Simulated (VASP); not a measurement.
# PtSe2 with r2SCAN: from relaxation to properties

What structure and properties does r2SCAN give PtSe2, and how near are they to the measured ones? The steps: relaxing cell and atoms (r2SCAN), second relaxation, single point with fields (r2SCAN), band structure (r2SCAN), density of states (r2SCAN), vibrations at Γ (r2SCAN) and bands along the symmetry lines (r2SCAN + SOC). The start is a cell from a database of measured crystal structures.

Program: VASP 6.6.1. Level of theory: r2SCAN; plane waves and PAW (Pt, Se), in the first sound run; inputs show where later runs differ. Results are calculated unless marked as measured.

**Measured values to reproduce.**

For PtSe2, 1T (literature value), “Metal-to-insulator transition in Pt-doped TiSe2 driven by emergent network of narrow transport channels” (2019, arxiv:1912.08246) quotes earlier work: lattice constant a (a of the 1T cell) 3.7278 Å [literature experimental value used as calculation input; measurement temperature not …]; lattice constant c (c of the 1T cell) 5.0813 Å [literature experimental value used as calculation input; measurement temperature not …].

“Experimental evidence of type-II Dirac fermions in PtSe2” (2017, arxiv:1703.04242) reports for PtSe2, CdI2-type (1T), by Raman spectroscopy (single crystal grown by chemical vapour transport, 300 K): Raman mode (Eg, in-plane Se vibration) about 175 cm⁻¹; Raman mode (A1g, out-of-plane Se vibration) 205 cm⁻¹.

## 1. Starting point

Before any relaxation, the start is as follows. It takes space group P-3m1 (No. 164, trigonal). The conventional cell has a = 3.728 Å, b = 3.728 Å, c = 5.031 Å, α = 90.00°, β = 90.00°, γ = 120.00°. Nearest to Pt lie 6 Se at 2.51 Å. Nearest to Se lie 3 Pt at 2.51 Å. Farther neighbours and most contacts between anions are not listed.

Structure file:

```cif
data_structure
_symmetry_space_group_name_H-M 'P-3m1'
_symmetry_Int_Tables_number 164
_cell_length_a 3.7278
_cell_length_b 3.7278
_cell_length_c 5.0313
_cell_angle_alpha 90.000
_cell_angle_beta 90.000
_cell_angle_gamma 120.000
_cell_volume 60.55
loop_
_atom_site_label
_atom_site_type_symbol
_atom_site_symmetry_multiplicity
_atom_site_Wyckoff_symbol
_atom_site_fract_x
_atom_site_fract_y
_atom_site_fract_z
_atom_site_occupancy
Pt1 Pt 1 a 0.00000 0.00000 0.00000 1
Se1 Se 2 d 0.33333 0.66667 0.25500 1
```

## 2. Relaxing cell and atoms (r2SCAN)

The start need not lie at this functional's minimum. ISIF = 3 frees volume, shape and positions, and EDIFFG sets the threshold on forces and stress at which the search stops. r2SCAN adds the kinetic-energy density, costs more than a GGA and is run with LASPH.

Contents of INCAR:

```
SYSTEM = PtSe2
PREC = Accurate
ENCUT = 400
EDIFF = 1E-06
NELM = 100
ISMEAR = 0
SIGMA = 0.05
LREAL = .FALSE.
ALGO = Normal
METAGGA = R2SCAN
LASPH = .TRUE.
NBANDS = 17
LORBIT = 11
LWAVE = .FALSE.
LCHARG = .FALSE.
KPAR = 2
IBRION = 2
NSW = 60
ISIF = 3
EDIFFG = -0.01
```

Contents of POSCAR:

```
PtSe2
1.0
    3.7278000000      0.0000000000      0.0000000000
   -1.8639000000      3.2283695002      0.0000000000
    0.0000000000      0.0000000000      5.0313000000
Pt Se
1 2
Direct
    0.0000000000      0.0000000000      0.0000000000
    0.3333333333      0.6666666667      0.2550000000
    0.6666666667      0.3333333333      0.7450000000
```

Contents of KPOINTS:

```
Automatic mesh
0
Gamma
6 6 4
0 0 0
```

Potentials, in the order of the species: Pt and Se (PBE family, release 64).

Command:

```sh
> mpirun -np 2 vasp_std
```

Output:

```text
[banner, memory and clock lines left out]
running    2 mpi-ranks, on    1 nodes
 distrk:  each k-point on    1 cores,    2 groups
 distr:  one band on    1 cores,    1 groups

 POSCAR found type information on POSCAR PtSe
 POSCAR found :  2 types and       3 ions
|                                                                             |
|               ----> ADVICE to this user running VASP <----                  |
|                                                                             |
|     You enforced a specific xc type in the INCAR file but a different       |
|     [... a line on the potential file left out ...]
|     I HOPE YOU KNOW WHAT YOU ARE DOING!                                     |
|                                                                             |

 LDA part: xc-table for (None), standard interpolation
 POSCAR, INCAR and KPOINTS ok, starting setup
 FFT: planning ... GRIDC
 FFT: planning ... GRID_SOFT
 FFT: planning ... GRID
 WAVECAR not read
 entering main loop
       N       E                     dE             d eps       ncg     rms          rms(c)
DAV:   1     0.195164363225E+02    0.19516E+02   -0.87788E+03   840   0.932E+02
DAV:   2    -0.838888600016E+02   -0.10341E+03   -0.10051E+03  1026   0.200E+02
DAV:   3    -0.874799734775E+02   -0.35911E+01   -0.35770E+01   966   0.384E+01
DAV:   4    -0.875024151975E+02   -0.22442E-01   -0.22437E-01  1046   0.329E+00
DAV:   5    -0.875026819577E+02   -0.26676E-03   -0.26676E-03  1012   0.337E-01    0.133E+01
DAV:   6    -0.817561060836E+02    0.57466E+01   -0.81863E+00   865   0.264E+01    0.951E+00
DAV:   7    -0.813999054254E+02    0.35620E+00   -0.12196E+00   838   0.115E+01    0.446E+00
DAV:   8    -0.814334185326E+02   -0.33513E-01   -0.11725E-01   895   0.247E+00    0.121E+00
DAV:   9    -0.814252330896E+02    0.81854E-02   -0.30279E-02   883   0.187E+00    0.185E-01
DAV:  10    -0.814258514270E+02   -0.61834E-03   -0.43473E-03   968   0.463E-01    0.980E-02
DAV:  11    -0.814258459939E+02    0.54330E-05   -0.24849E-04   910   0.140E-01    0.474E-02
DAV:  12    -0.814258387745E+02    0.72195E-05   -0.22200E-05  1003   0.317E-02    0.679E-03
DAV:  13    -0.814258387585E+02    0.15919E-07   -0.71211E-07   586   0.786E-03
   1 F= -.81425839E+02 E0= -.81425251E+02  d E =-.814258E+02
 curvature:   0.00 expect dE= 0.000E+00 dE for cont linesearch  0.000E+00
 trial: gam= 0.00000 g(F)=  0.559E-03 g(S)=  0.961E-01 ort = 0.000E+00 (trialstep = 0.100E+01)
 search vector abs. value=  0.966E-01
 bond charge predicted
       N       E                     dE             d eps       ncg     rms          rms(c)
DAV:   1    -0.819989718474E+02   -0.57313E+00   -0.11784E+01   834   0.287E+01    0.543E+00
DAV:   2    -0.815296287925E+02    0.46934E+00   -0.24436E+00   848   0.164E+01    0.359E+00
DAV:   3    -0.814201165181E+02    0.10951E+00   -0.24347E-01   859   0.509E+00    0.179E+00
DAV:   4    -0.814031696486E+02    0.16947E-01   -0.74088E-02   825   0.164E+00    0.713E-01
DAV:   5    -0.814033293373E+02   -0.15969E-03   -0.18673E-03  1051   0.261E-01    0.351E-01
DAV:   6    -0.814033692630E+02   -0.39926E-04   -0.62775E-04   857   0.155E-01    0.284E-02
DAV:   7    -0.814033723509E+02   -0.30879E-05   -0.28869E-05   907   0.427E-02    0.120E-02
DAV:   8    -0.814033732592E+02   -0.90826E-06   -0.11758E-06   792   0.899E-03
   2 F= -.81403373E+02 E0= -.81402907E+02  d E =0.224655E-01
[... from here on, the cycles between the ionic steps are left out ...]
   3 F= -.81444312E+02 E0= -.81443782E+02  d E =-.184730E-01
   4 F= -.81450837E+02 E0= -.81450435E+02  d E =-.652529E-02
   5 F= -.81464837E+02 E0= -.81464430E+02  d E =-.205248E-01
   6 F= -.81474494E+02 E0= -.81474494E+02  d E =-.301822E-01
   7 F= -.81479603E+02 E0= -.81479603E+02  d E =-.510899E-02
   8 F= -.81480254E+02 E0= -.81480254E+02  d E =-.576035E-02
   9 F= -.81483035E+02 E0= -.81483035E+02  d E =-.278044E-02
  10 F= -.81484609E+02 E0= -.81484609E+02  d E =-.435456E-02
  11 F= -.81484727E+02 E0= -.81484727E+02  d E =-.447223E-02
  12 F= -.81485346E+02 E0= -.81485346E+02  d E =-.619538E-03
  13 F= -.81485351E+02 E0= -.81485351E+02  d E =-.624656E-03
  14 F= -.81485352E+02 E0= -.81485352E+02  d E =-.625134E-03
  15 F= -.81485351E+02 E0= -.81485351E+02  d E =-.624158E-03
  16 F= -.81485363E+02 E0= -.81485363E+02  d E =-.127756E-04
 ZBRENT: can't locate minimum, use default step
 trial-energy change:   -0.000013  1 .order   -0.000014   -0.000015   -0.000012
 step:   1.5558(harm=  2.4100)  dis= 0.00097  next Energy=   -81.485397 (dE=-0.459E-04)
 bond charge predicted
       N       E                     dE             d eps       ncg     rms          rms(c)
DAV:   1    -0.814854304245E+02   -0.66034E-04   -0.35328E-03   870   0.408E-01    0.425E-02
DAV:   2    -0.814853830864E+02    0.47338E-04   -0.10941E-04   852   0.831E-02    0.207E-02
DAV:   3    -0.814853753816E+02    0.77048E-05   -0.27861E-05   907   0.351E-02    0.933E-03
DAV:   4    -0.814853748852E+02    0.49639E-06   -0.60840E-06   951   0.207E-02
  17 F= -.81485375E+02 E0= -.81485375E+02  d E =-.241897E-04
 curvature:  -1.17 expect dE=-0.748E-05 dE for cont linesearch -0.797E-06
 trial: gam= 0.19169 g(F)=  0.118E-05 g(S)=  0.523E-05 ort =-0.554E-05 (trialstep = 0.622E+00)
 search vector abs. value=  0.594E-05
 reached required accuracy - stopping structural energy minimisation
```

Wall time 4.2 min (2 MPI ranks of AMD EPYC 9R45, shared host); peak memory 0.31 GiB; 8.3 min of CPU time.

The logs omit lines about the potential files and the build; timing stands in the text.

OUTCAR, selected parts (step 2):

```text
ion  position               nearest neighbor table
   1  0.000  0.000  0.000-   2 2.51   3 2.51   2 2.51   3 2.51   3 2.51   2 2.51
   2  0.333  0.667  0.255-   1 2.51   1 2.51   1 2.51
   3  0.667  0.333  0.745-   1 2.51   1 2.51   1 2.51

  LATTYP: Found a hexagonal cell.
 ALAT       =     3.7278000000
 C/A-ratio  =     1.3496700467

 Subroutine GETGRP returns: Found 12 space group operations
 (whereof 12 operations were pure point group operations)

The static configuration has the point symmetry D_3d.

 Found     24 irreducible k-points:

   k-points           NKPTS =     24   k-points in BZ     NKDIM =     24   number of bands    NBANDS=     17

   dimension x,y,z NGX =    24 NGY =   24 NGZ =   36
   dimension x,y,z NGXF=    48 NGYF=   48 NGZF=   72

   ENCUT  =  400.0 eV  29.40 Ry    5.42 a.u.   6.08  6.08  8.20*2*pi/ulx,y,z

   NELECT =      22.0000    total number of electrons

 k-points in reciprocal lattice and weights: Automatic mesh
   0.00000000  0.00000000  0.00000000       0.007
   0.16666667  0.00000000  0.00000000       0.042
   0.33333333  0.00000000  0.00000000       0.042
   0.50000000  0.00000000  0.00000000       0.021
   0.16666667  0.16666667  0.00000000       0.042
   0.33333333  0.16666667  0.00000000       0.083
   0.33333333  0.33333333  0.00000000       0.014
   0.00000000  0.00000000  0.25000000       0.014
   0.16666667  0.00000000  0.25000000       0.042
[...]
0.33333333  0.16666667  0.50000000       0.083
   0.33333333  0.33333333  0.50000000       0.014

 average (electrostatic) potential at core
       1 -75.4494       2 -58.3550       3 -58.3550

 E-fermi :   5.0454

 k-point     1 :       0.0000    0.0000    0.0000
  band No.  band energies     occupation
    ...
      7       0.9684      2.00000
      8       2.3853      2.00000
      9       3.9754      2.00000
     10       3.9754      2.00000
     11       4.7754      2.00000
     12       6.8986      0.00000
     13       6.8986      0.00000
     14       9.4764      0.00000
     15       9.6952      0.00000
     16      12.9152      0.00000
    ...

 k-point     2 :       0.1667    0.0000    0.0000
  band No.  band energies     occupation
    ...
      7       0.7888      2.00000
      8       1.8714      2.00000
      9       3.3680      2.00000
     10       3.7986      2.00000
     11       4.5177      2.00000
     12       6.1222      0.00000
     13       6.7695      0.00000
     14      10.6516      0.00000
     15      10.9602      0.00000
     16      12.5003      0.00000
    ...

 k-point     3 :       0.3333    0.0000    0.0000
  band No.  band energies     occupation
    ...
      7       0.8213      2.00000
      8       1.4817      2.00000
      9       2.4942      2.00000
     10       2.9055      2.00000
     11       3.1367      2.00000
     12       6.1667      0.00000
     13       6.9659      0.00000
     14       9.7876      0.00000
     15      11.7306      0.00000
     16      12.9069      0.00000
    ...

  Total       -0.0045654     -0.0045654      0.0168408     -0.0000000     -0.0000000      0.0000000
  in kB       -0.1078955     -0.1078955      0.3980078     -0.0000000     -0.0000000      0.0000000
  external PRESSURE =       0.0607390 kB  Pullay stress =       0.0000000 kB

  energy-cutoff  :      400.00
  volume of cell :       67.79
      direct lattice vectors                 reciprocal lattice vectors
     3.726427097  0.000000000  0.000000000     0.268353566  0.154934004 -0.000000000
    -1.863213549  3.227180532  0.000000000    -0.000000000  0.309868007 -0.000000000
    -0.000000000  0.000000000  5.637233792    -0.000000000 -0.000000000  0.177391969

 POSITION                                       TOTAL-FORCE (eV/Angst)
 -----------------------------------------------------------------------------------
      0.00000      0.00000      0.00000        -0.000000     -0.000000      0.000000
     -0.00000      2.15145      1.30570         0.000000     -0.000000     -0.003502
      1.86321      1.07573      4.33153        -0.000000      0.000000      0.003502
 -----------------------------------------------------------------------------------
    total drift:                                0.000000      0.000000     -0.000000

  FREE ENERGIE OF THE ION-ELECTRON SYSTEM (eV)
  ---------------------------------------------------
  free  energy   TOTEN  =       -81.4853748852 eV

  energy  without entropy=      -81.4853748852  energy(sigma->0) =      -81.48537489

 reached required accuracy - stopping structural energy minimisation

 total charge
# of ion       s       p       d       tot
------------------------------------------
    1        0.669   0.695   7.976   9.340
    2        1.479   2.285   0.059   3.823
    3        1.479   2.285   0.059   3.823
--------------------------------------------------
tot          3.627   5.265   8.094  16.986

[... 3 further parts left out ...]
```

The gap is read on the k-mesh alone, so it is an upper bound where the band edges lie off the mesh. The bonds form layers, held to each other by dispersion, which r2SCAN holds only at short range, so the spacing between them may come out too wide. The PAW data sets were made with PBE, which is usual practice but a small mismatch for other functionals. After so large a change of volume the plane waves of the start cell no longer fit, so the final stress carries a basis-set error. The run keeps the 12 symmetry operations of its start, so it cannot find a distortion of lower symmetry.

Relaxation path:

| step | energy less that of the first step (eV) | largest force (eV/Å) | pressure (GPa) | volume (Å³) |
| --- | --- | --- | --- | --- |
| 1 | 0.0000 | 0.0761 | 3.73 | 60.55 |
| 2 | 0.0225 | 0.6724 | -4.67 | 64.77 |
| 3 | -0.0185 | 0.2450 | 0.04 | 62.19 |
| 4 | -0.0250 | 0.1992 | 0.03 | 62.56 |
| 5 | -0.0390 | 0.0572 | 0.09 | 63.68 |
| 6 | -0.0487 | 0.1928 | 0.56 | 65.91 |
| 7 | -0.0538 | 0.0493 | -0.41 | 66.86 |
| 8 | -0.0544 | 0.0590 | -1.12 | 67.60 |
| 9 | -0.0572 | 0.0726 | -0.88 | 67.79 |
| 10 | -0.0588 | 0.0884 | -0.58 | 68.02 |
| 11 | -0.0589 | 0.0938 | -0.49 | 68.09 |
| 12 | -0.0595 | 0.0213 | -0.01 | 67.79 |
| 13 | -0.0595 | 0.0151 | 0.03 | 67.77 |
| 14 | -0.0595 | 0.0140 | 0.03 | 67.76 |
| 15 | -0.0595 | 0.0111 | 0.04 | 67.75 |
| 16 | -0.0595 | 0.0087 | 0.07 | 67.76 |
| 17 | -0.0595 | 0.0035 | 0.01 | 67.79 |

| cell as run | before | after | change |
| --- | --- | --- | --- |
| a (Å) | 3.728 | 3.726 | -0.0 % |
| b (Å) | 3.728 | 3.726 | -0.0 % |
| c (Å) | 5.031 | 5.637 | +12.0 % |
| volume (Å³/atom) | 20.18 | 22.60 | +12.0 % |

The atoms that moved most (Å, as changes of fractional coordinates times the final cell):

| atom | dx | dy | dz | length |
| --- | --- | --- | --- | --- |
| Se3 | 0.000 | 0.000 | 0.132 | 0.132 |
| Se2 | 0.000 | 0.000 | -0.132 | 0.132 |

The relaxed structure:

```xyz
3
Lattice="3.7264 0.0000 0.0000 -1.8632 3.2272 0.0000 0.0000 0.0000 5.6372" Properties=species:S:1:pos:R:3 pbc="T T T"
Pt    0.0000    0.0000    0.0000
Se    0.0000    2.1515    1.3057
Se    1.8632    1.0757    4.3315
```

A gap read on the k-mesh alone can miss the band edges.

Numbers from this step:

| Property | Result |
| --- | --- |
| electrons | 22 |
| bands | 17 |
| irreducible k-points | 24 |
| symmetry operations | 12 |
| free energy (TOTEN) | -81.4854 eV |
| Fermi energy | 5.045 eV |
| pressure | 0.006074 GPa |
| metallic | no |
| valence top at k | 0, 0, 0 |
| conduction bottom at k | 0.3333, 0.3333, 0 |
| least direct gap at k | 0, 0.1667, 0.25 |
| SCF cycles over all ionic steps | 113 |
| gap on the k-mesh | 0.6035 eV |
| least direct gap on the k-mesh | 1.272 eV |

It ends with a largest force of 0.004 eV/Å and a pressure of 0.01 GPa. The volume lies +12.0 % from that of the database's start.

(Continued in part 2 of 5.)

[Lines on the potential files, build, host, timing and source positions are cut from VASP's logs without a mark.]

[Logs are printed without paths, hosts, clocks, repeated set-up lines and the standing remarks that a program may print on its own settings, such as how far it seeks lower states.]

[Hosts, paths, dates, database ids (printed as entryN), source tags and the programs' standing remarks are cut or masked in the printed files.]

[A measured line is paired with the nearest computed mode of its activity, which favours agreement.]

[In band tables of VASP the shares of atoms and orbitals are scaled to a sum of 1 inside the atoms' spheres.]
